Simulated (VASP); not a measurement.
# Hf6MgO16 (a cell with a defect) in VASP: notebook

Hf6MgO16 (a cell with a defect) is run at these levels: PBE; tasks: single point.

All numbers are computed with VASP 6.6.1; they aren't measurements. Logs are shortened: lines on timing, memory, paths and dates and some standing lists are left out, and cuts for length are marked.

### Step 1. The cell of the first run

The cell holds a defect, 23 atoms: a = 7.192 Å, b = 7.352 Å, c = 7.330 Å, α = 58.66°, β = 60.82°, γ = 60.52°.

### Step 2. Single point, PBE

File INCAR:

```
  PREC = Accurate
  ENCUT = 520
  EDIFF = 1E-6
  ISMEAR = -1
  SIGMA = 0.01
  LREAL = F
  LASPH = T
  NELM = 120
  ALGO = Normal
  ISIF = 2
  LWAVE = F
  LCHARG = F
  GGA = PE
  NBANDS = 96
  NELECT = 162.0
  GGA_COMPAT = F
```

File KPOINTS:

```
Automatic mesh
0
Gamma
  1 1 1
```

File POSCAR:

```
Hf6MgO16
1.0
    0.0000000000      5.0697034800      5.1017273300
    5.2943205200      0.0000000000      5.1017273300
    5.2943205200      5.0697034800      0.0000000000
Hf Mg O
6 1 16
Direct
    0.2386551913      0.0258752143      0.0113454261
    0.7739863195      0.9957144928      0.4647174873
    0.2183673054      0.0482925751      0.4820699123
    0.7091564843      0.5312510464      0.0088719003
    0.2217810612      0.5118949583      0.4590668451
    0.7734800419      0.9889208899      0.9525737667
    0.6384192776      0.5187527189      0.5870715276
   -0.0243026029      0.2752431015      0.1070969915
    0.5308291286      0.8580563491      0.5230678145
    0.3719244939      0.4426472641      0.6682280556
    0.9197679226      0.9227374470      0.1746521005
    0.1339218914      0.3837053413      0.3355765732
    0.6157376531      0.9035315078      0.8231918678
    0.3638166333      0.6795286213      0.1188472956
    0.8354699961      0.1718355040      0.5906315557
    0.1270770175      0.8613482106      0.4111321718
    0.6707153809      0.3269106526      0.9126125261
    0.4144814027      0.0649095647      0.1404780759
    0.8899016085      0.6000549314      0.6593495521
    0.1996912400      0.1628428353      0.7129165719
    0.7227998425      0.6596989748      0.1947094395
    0.0937765293      0.8199173430      0.8072450034
    0.5545872901      0.2910141544      0.3436467028
```

Potentials or basis: VASP PAW PBE potentials, release 64 (Hf_pv, Mg, O).

Command:

```sh
$ cat potpaw_PBE.64/Hf_pv/POTCAR potpaw_PBE.64/Mg/POTCAR potpaw_PBE.64/O/POTCAR > POTCAR
$ mpirun -np 1 vasp_gam > vasp.out
```

OUTCAR:

```text
PREC = Accurate
   ENCUT = 520
   EDIFF = 1E-6
   ISMEAR = -1
   LREAL = F
   LASPH = T
   NELM = 120
   ISIF = 2
   GGA = PE
   NELECT = 162.0

 ion  position               nearest neighbor table
   1  0.239  0.026  0.011-  20 1.98   8 2.02  14 2.06  18 2.09  13 2.30  11 2.32  16 2.38   2 3.38
                             3 3.47   5 3.50   6 3.54   4 3.55   6 3.72   5 3.77   4 3.79   3 3.87
   2  0.774  0.996  0.465-  23 2.00  11 2.09  16 2.13  13 2.16   9 2.20  15 2.22  19 2.38   8 2.61
                             1 3.38   5 3.43   3 3.47   6 3.55   4 3.59   7 3.65   4 3.66   3 3.76
   3  0.218  0.048  0.482-  12 2.00   9 2.06  22 2.13  16 2.13  18 2.16  20 2.18  15 2.28   5 3.34
                             6 3.37   1 3.47   2 3.47   7 3.53   2 3.76   1 3.87
   4  0.709  0.531  0.009-   8 2.03  14 2.07  21 2.08  17 2.13  19 2.14  13 2.24  23 2.27   6 3.41
                             7 3.42   5 3.45   1 3.55   2 3.59   2 3.66   1 3.79
   5  0.222  0.512  0.459-  10 2.01  12 2.03  19 2.08  14 2.08  23 2.17  16 2.18  20 2.28   3 3.34
                             2 3.43   4 3.45   1 3.50   7 3.58   1 3.77
   6  0.773  0.989  0.953-  22 2.04  11 2.08  17 2.11  15 2.18  18 2.19  21 2.22  13 2.22   7 3.35
                             3 3.37   4 3.41   1 3.54   2 3.55   1 3.72   2 3.78
   7  0.638  0.519  0.587-  10 1.98   9 2.07  17 2.11  15 2.22  21 2.35  19 2.50   6 3.35   4 3.42
                             3 3.53   5 3.58   2 3.65
   8  0.976  0.275  0.107-   1 2.02   4 2.03   2 2.61
   9  0.531  0.858  0.523-   3 2.06   7 2.07   2 2.20
  10  0.372  0.443  0.668-   7 1.98   5 2.01
  11  0.920  0.923  0.175-   6 2.08   2 2.09   1 2.32
  12  0.134  0.384  0.336-   3 2.00   5 2.03
  13  0.616  0.904  0.823-   2 2.16   6 2.22   4 2.24   1 2.30
  14  0.364  0.680  0.119-   1 2.06   4 2.07   5 2.08
  15  0.835  0.172  0.591-   6 2.18   7 2.22   2 2.22   3 2.28
  16  0.127  0.861  0.411-   2 2.13   3 2.13   5 2.18   1 2.38
  17  0.671  0.327  0.913-   6 2.11   7 2.11   4 2.13
  18  0.414  0.065  0.140-   1 2.09   3 2.16   6 2.19
  19  0.890  0.600  0.659-   5 2.08   4 2.14   2 2.38   7 2.50
  20  0.200  0.163  0.713-   1 1.98   3 2.18   5 2.28
  21  0.723  0.660  0.195-   4 2.08   6 2.22   7 2.35
  22  0.094  0.820  0.807-   6 2.04   3 2.13
  23  0.555  0.291  0.344-   2 2.00   5 2.17   4 2.27

  LATTYP: Found a face centered orthorhombic cell.
 ALAT       =    10.1394069600
 B/A-ratio  =     1.0063167107
 C/A-ratio  =     1.0443057549

  Lattice vectors:

 A1 = (  -5.2943205200,   0.0000000000,  -5.1017273300)
 A2 = (  -5.2943205200,   5.0697034800,   0.0000000000)
 A3 = (   0.0000000000,   5.0697034800,  -5.1017273300)

Analysis of symmetry for initial positions (statically):
=====================================================================
 Subroutine PRICEL returns:
 Original cell was already a primitive cell.

 Routine SETGRP: Setting up the symmetry group for a
 face centered orthorhombic supercell.

 Subroutine GETGRP returns: Found  1 space group operations
 (whereof  1 operations were pure point group operations)
 out of a pool of  8 trial point group operations.

The static configuration has the point symmetry C_1 .

Analysis of symmetry for dynamics (positions and initial velocities):
=====================================================================
 Subroutine PRICEL returns:
 Original cell was already a primitive cell.

 Routine SETGRP: Setting up the symmetry group for a
 face centered orthorhombic supercell.

 Subroutine GETGRP returns: Found  1 space group operations
 (whereof  1 operations were pure point group operations)
 out of a pool of  8 trial point group operations.

The dynamic configuration has the point symmetry C_1 .

 Subroutine INISYM returns: Found  1 space group operations
 (whereof  1 operations are pure point group operations),
 and found     1 'primitive' translations

----------------------------------------------------------------------------------------

                                     Primitive cell

  volume of cell :     273.8672

  direct lattice vectors                    reciprocal lattice vectors
     0.000000000  5.069703480  5.101727330    -0.094440825  0.098625097  0.098006022
     5.294320520  0.000000000  5.101727330     0.094440825 -0.098625097  0.098006022
     5.294320520  5.069703480  0.000000000     0.094440825  0.098625097 -0.098006022

  length of vectors
     7.192323347  7.352377270  7.330192572     0.168080813  0.168080813  0.168080813

  position of ions in fractional coordinates (direct lattice)
     0.238655191  0.025875214  0.011345426
     0.773986319  0.995714493  0.464717487
     0.218367305  0.048292575  0.482069912
     0.709156484  0.531251046  0.008871900
     0.221781061  0.511894958  0.459066845
     0.773480042  0.988920890  0.952573767
[... 15 lines left out ...]
     0.093776529  0.819917343  0.807245003
     0.554587290  0.291014154  0.343646703

  ion indices of the primitive-cell ions
   primitive index   ion index
                 1           1
                 2           2
                 3           3
                 4           4
                 5           5
                 6           6
[... 15 lines left out ...]
                22          22
                23          23

----------------------------------------------------------------------------------------

 KPOINTS: Automatic mesh

Automatic generation of k-mesh.
 Grid dimensions read from file:
 generate k-points for:    1    1    1

 Generating k-lattice:

  Cartesian coordinates                     Fractional coordinates (reciprocal lattice)
    -0.094440825  0.098625097  0.098006022     1.000000000 -0.000000000  0.000000000
     0.094440825 -0.098625097  0.098006022    -0.000000000  1.000000000  0.000000000
     0.094440825  0.098625097 -0.098006022     0.000000000  0.000000000  1.000000000

  Length of vectors
     0.168080813  0.168080813  0.168080813

  Shift w.r.t. Gamma in fractional coordinates (k-lattice)
     0.000000000  0.000000000  0.000000000

 Subroutine IBZKPT returns following result:
 ===========================================

 Found      1 irreducible k-points:

 Following reciprocal coordinates:
            Coordinates               Weight
  0.000000  0.000000  0.000000      1.000000
   k-points           NKPTS =      1   k-points in BZ     NKDIM =      1   number of bands    NBANDS=     96
   number of dos      NEDOS =    301   number of ions     NIONS =     23
   total plane-waves  NPLWV = 169344
   dimension x,y,z NGX =    54 NGY =   56 NGZ =   56
   dimension x,y,z NGXF=   108 NGYF=  112 NGZF=  112
   ions per type =               6   1  16
   NGX,Y,Z   is equivalent  to a cutoff of  12.48, 12.66, 12.70 a.u.
   NGXF,Y,Z  is equivalent  to a cutoff of  24.96, 25.32, 25.40 a.u.
 SYSTEM =  unknown system
   PREC   = accura    normal or accurate (medium, high low for compatibility)
   ISTART =      0    job   : 0-new  1-cont  2-samecut
   ICHARG =      2    charge: 1-file 2-atom 10-const
   ISPIN  =      1    spin polarized calculation?
   LNONCOLLINEAR =      F non collinear calculations
   LSORBIT =      F    spin-orbit coupling
   LASPH  =      T    aspherical Exc in radial PAW
   ENCUT  =  520.0 eV  38.22 Ry    6.18 a.u.  13.37 13.67 13.63*2*pi/ulx,y,z
   NELM   =    120;   NELMIN=  2; NELMDL= -5     # of ELM steps
   EDIFF  = 0.1E-05   stopping-criterion for ELM
   LREAL  =      F    real-space projection
   EDIFFG = 0.1E-04   stopping-criterion for IOM
   NSW    =      0    number of steps for IOM
   IBRION =     -1    ionic relax: 0-MD 1-quasi-New 2-CG
   NFREE  =      0    steps in history (QN), initial steepest desc. (CG)
   ISIF   =      2    stress and relaxation
   ISYM   =      2    0-nonsym 1-usesym 2-fastsym
   POTIM  = 0.5000    time-step for ionic-motion
   TEBEG  =    0.0;   TEEND  =   0.0 temperature during run
   PSTRESS=    0.0 pullay stress
   NELECT =     162.0000    total number of electrons
   NUPDOWN=      -1.0000    fix difference up-down
   EMIN   =  10.00;   EMAX   =-10.00  energy-range for DOS
   EFERMI =   0.00;   METHOD = LEGACY
   ISMEAR =    -1;   SIGMA  =   0.01  broadening in eV -4-tet -1-fermi 0-gaus
   EFERMI_NEDOS =   21; number of points for ismear=-14 and -15
   IALGO  =     38    algorithm
   IMIX   =      4    mixing-type and parameters
     AMIX     =   0.40;   BMIX     =  1.00
     AMIX_MAG =   1.60;   BMIX_MAG =  1.00
  volume/ion in A,a.u.               =      11.91        80.35
  Fermi-wavevector in a.u.,A,eV,Ry     =   1.374252  2.596960 25.695549  1.888570
  Thomas-Fermi vector in A             =   2.499696
   LORBIT       =      0    0 simple, 1 ext, 2 COOP (PROOUT), +10 PAW based schemes
   GGA     = PE    functional components
   LHFCALC =     F    Hartree Fock is set to
   AEXX    =    0.0000 exact exchange contribution
   IVDW    =     0    specifies the selected vdW correction
   LEPSILON=     F    determine dielectric tensor
   LRPA    =     F    only Hartree local field effects (RPA)
 non-spin polarized calculation
  energy-cutoff  :      520.00
  volume of cell :      273.87
 maximum number of plane-waves:      3694
 NGX is ok and might be reduce to    54
   NGX = 27   NGY = 27   NGZ = 27

 number of electron     161.9999999 magnetization

 Free energy of the ion-electron system (eV)
  ---------------------------------------------------
  ext. energy  EPLUGINS =         0.00000000
  ---------------------------------------------------
  free energy    TOTEN  =      -192.58264337 eV

  energy without entropy =     -192.55872565  energy(sigma->0) =     -192.57068451

 E-fermi :   2.3830     XC(G=0): -11.0682

 val. band max:        2.3732450456   @ k =   0.0000   0.0000   0.0000
 cond. band min:       2.3926853215   @ k =   0.0000   0.0000   0.0000
 fundamental gap:      0.0194402759
 Fermi energy:         2.3830411244

 k-point     1 :       0.0000    0.0000    0.0000
  band No.  band energies     occupation
      1     -27.6216      2.00000
      2     -27.5915      2.00000
      3     -27.4828      2.00000
      4     -27.4463      2.00000
      5     -27.4068      2.00000
      6     -27.3015      2.00000
[... 85 lines left out ...]
     92       8.2650      0.00000
     93       8.3940      0.00000
 [bands above 93 left out]

------------------------ aborting loop because EDIFF is reached ----------------------------------------

  FORCE on cell =-STRESS in cart. coord.  units (eV):
  Direction    XX          YY          ZZ          XY          YZ          ZX
  --------------------------------------------------------------------------------------
  -------------------------------------------------------------------------------------
  Total       29.9679144     28.9161229     28.6492340      0.3117087      2.8813977      0.2319403
  in kB      175.3182284    169.1650404    167.6036872      1.8235574     16.8567465      1.3568966
  external PRESSURE =     170.6956520 kB  Pullay stress =       0.0000000 kB

 VOLUME and BASIS-vectors are now :
 -----------------------------------------------------------------------------
  energy-cutoff  :      520.00
  volume of cell :      273.87
      direct lattice vectors                 reciprocal lattice vectors
     0.000000000  5.069703480  5.101727330    -0.094440825  0.098625097  0.098006022
     5.294320520  0.000000000  5.101727330     0.094440825 -0.098625097  0.098006022
     5.294320520  5.069703480  0.000000000     0.094440825  0.098625097 -0.098006022

 POSITION                                       TOTAL-FORCE (eV/Angst)
 -----------------------------------------------------------------------------------
      0.19706      1.26743      1.34956         0.064596      0.025277     -0.092412
      7.73200      6.27986      9.02853        -0.010840      0.007892     -0.021393
      2.80791      3.55101      1.36043         0.056988      0.077843     -0.071645
      2.85958      3.64019      6.32822         0.019338     -0.040054     -0.074602
      5.14058      3.45170      3.74302        -0.021291      0.030198     -0.007366
     10.27889      8.75058      8.99129         0.047576     -0.034877     -0.056882
[... 15 lines left out ...]
      8.61472      4.56791      4.66142         0.177823     -0.231072     -0.001882
      3.36010      4.55378      4.31403         0.008558      0.006842     -0.016285
 -----------------------------------------------------------------------------------
    total drift:                               -0.000121      0.000196      0.000063

  FREE ENERGIE OF THE ION-ELECTRON SYSTEM (eV)
  ---------------------------------------------------
  free  energy   TOTEN  =      -192.5826433650 eV

  energy  without entropy=     -192.5587256510  energy(sigma->0) =     -192.57068451
```

Run time: 2 min. Hardware: 1 thread of Intel Xeon 8481C, shared host; peak memory 0.41 GiB.

Results:

- Free energy: -192.5826 eV
- Largest force: 0.694 eV/Å

Forces in eV/Å, atoms in the order of the input:
```
Hf   0.065  0.025 -0.092
Hf  -0.011  0.008 -0.021
Hf   0.057  0.078 -0.072
Hf   0.019 -0.040 -0.075
Hf  -0.021  0.030 -0.007
Hf   0.048 -0.035 -0.057
Mg  -0.598  0.077  0.344
O   -0.061 -0.108 -0.015
O    0.046 -0.038  0.019
O   -0.031 -0.142  0.180
O    0.091 -0.051 -0.026
O    0.067  0.165 -0.060
O   -0.013  0.088  0.001
O    0.070  0.088  0.001
O    0.036  0.009 -0.048
O    0.064 -0.047 -0.030
O   -0.013  0.062  0.046
O    0.006  0.001 -0.081
O   -0.012  0.031  0.022
O    0.023  0.086  0.067
O   -0.018 -0.063 -0.077
O    0.178 -0.231 -0.002
O    0.009  0.007 -0.016
```

Levels at points of the mesh, in eV from the Fermi level:
```tsv
k point	band 79	band 80	band 81	band 82	band 83	band 84
(0.00, 0.00, 0.00)	-0.27	-0.06	-0.01	0.01	4.71	4.76
```

Caveat: the k points lie up to 1.06 Å⁻¹ apart, too coarse for converged energies, forces and pressures; the cell carries a net charge on a neutralising background, which shifts energy and pressure; the cell is charged against a uniform background, so pressure and absolute levels hang on convention; spin-orbit coupling is left out, which moves the levels of the heavy elements.

### Step 3. Single point, PBE

File INCAR:

```
PREC = Accurate ; ENCUT = 520
EDIFF = 1E-6 ; ISMEAR = -1
SIGMA = 0.01 ; LREAL = F
LASPH = T ; NELM = 120
ALGO = Normal ; ISIF = 2
LWAVE = F ; LCHARG = T
GGA = PE ; LELF = T
LVHAR = T ; NELECT = 162.0
NBANDS = 96 ; GGA_COMPAT = F
```

KPOINTS is that of step 2.

File POSCAR:

```
Hf6MgO16
1.0
    0.0000000000      5.0697034800      5.1017273300
    5.2943205200      0.0000000000      5.1017273300
    5.2943205200      5.0697034800      0.0000000000
Hf Mg O
6 1 16
Direct
    0.2411694728      0.0294104525      0.0075744636
    0.7746925393      0.9966949566      0.4660372242
    0.2120356485      0.0572578498      0.4739464831
    0.7121634019      0.5301577944      0.0177946745
    0.2153644536      0.5109587621      0.4612626930
    0.7853499198      0.9803812566      0.9516001868
    0.5245207127      0.5508219399      0.6872523277
   -0.0256669531      0.2681330671      0.1199586611
    0.5252661309      0.8633116079      0.5259537326
    0.3517168888      0.4156020498      0.6955388375
    0.9225110126      0.9214332814      0.1769953041
    0.1386866866      0.3876573978      0.3302281148
    0.6121687148      0.9075896922      0.8239941750
    0.3660919701      0.6805292338      0.1206179548
    0.8501483631      0.1514496584      0.5973147931
    0.1332513345      0.8539797882      0.4147193724
    0.6626493341      0.3245953135      0.9262743637
    0.4163350851      0.0662602872      0.1413616345
    0.8877008629      0.6006487702      0.6697089602
    0.1867190103      0.1572401797      0.7174171030
    0.7322334003      0.6694751853      0.1795901448
    0.1190009308      0.8004439350      0.8150213486
    0.5519324051      0.2932975967      0.3521778684
```

Potentials or basis: VASP PAW PBE potentials, release 64 (Hf_pv, Mg, O).

Command:

```sh
$ cat potpaw_PBE.64/Hf_pv/POTCAR potpaw_PBE.64/Mg/POTCAR potpaw_PBE.64/O/POTCAR > POTCAR
$ mpirun -np 1 vasp_gam > vasp.out
```

Wall time 1.7 min (1 thread of Intel Xeon 8481C, shared host); peak memory 0.42 GiB.

Results (log left out):

* Free energy: -191.9289 eV
* Largest force: 0.152 eV/Å

Forces in eV/Å, atoms in the order of the input:
```
Hf   0.023  0.001 -0.032
Hf  -0.028  0.001  0.016
Hf   0.039 -0.008 -0.032
Hf   0.016 -0.002 -0.050
Hf  -0.045  0.000 -0.014
Hf  -0.028  0.008 -0.042
Mg   0.010 -0.008  0.005
O   -0.063 -0.065 -0.024
O    0.055 -0.067  0.038
O   -0.054 -0.121 -0.009
O    0.061 -0.051  0.002
O    0.030  0.149 -0.002
O   -0.017  0.046  0.031
O    0.053  0.086  0.032
O   -0.072  0.109 -0.039
O    0.023 -0.010 -0.012
O    0.008  0.068  0.033
O   -0.007 -0.002 -0.052
O    0.004  0.050  0.049
O   -0.024  0.027  0.009
O   -0.074 -0.119  0.056
O    0.070 -0.102  0.027
O    0.022  0.012  0.009
```

Levels at points of the mesh, in eV from the Fermi level:
```csv
k point,band 79,band 80,band 81,band 82,band 83,band 84
"(0.00, 0.00, 0.00)",-0.26,-0.13,-0.03,0.03,4.50,4.81
```

Caveat: the k points lie up to 1.06 Å⁻¹ apart, too coarse for converged energies, forces and pressures; the cell carries a net charge on a neutralising background, which shifts energy and pressure; the cell is charged against a uniform background, so pressure and absolute levels hang on convention; spin-orbit coupling is left out, which moves the levels of the heavy elements.

(Continued in part 2 of 2.)
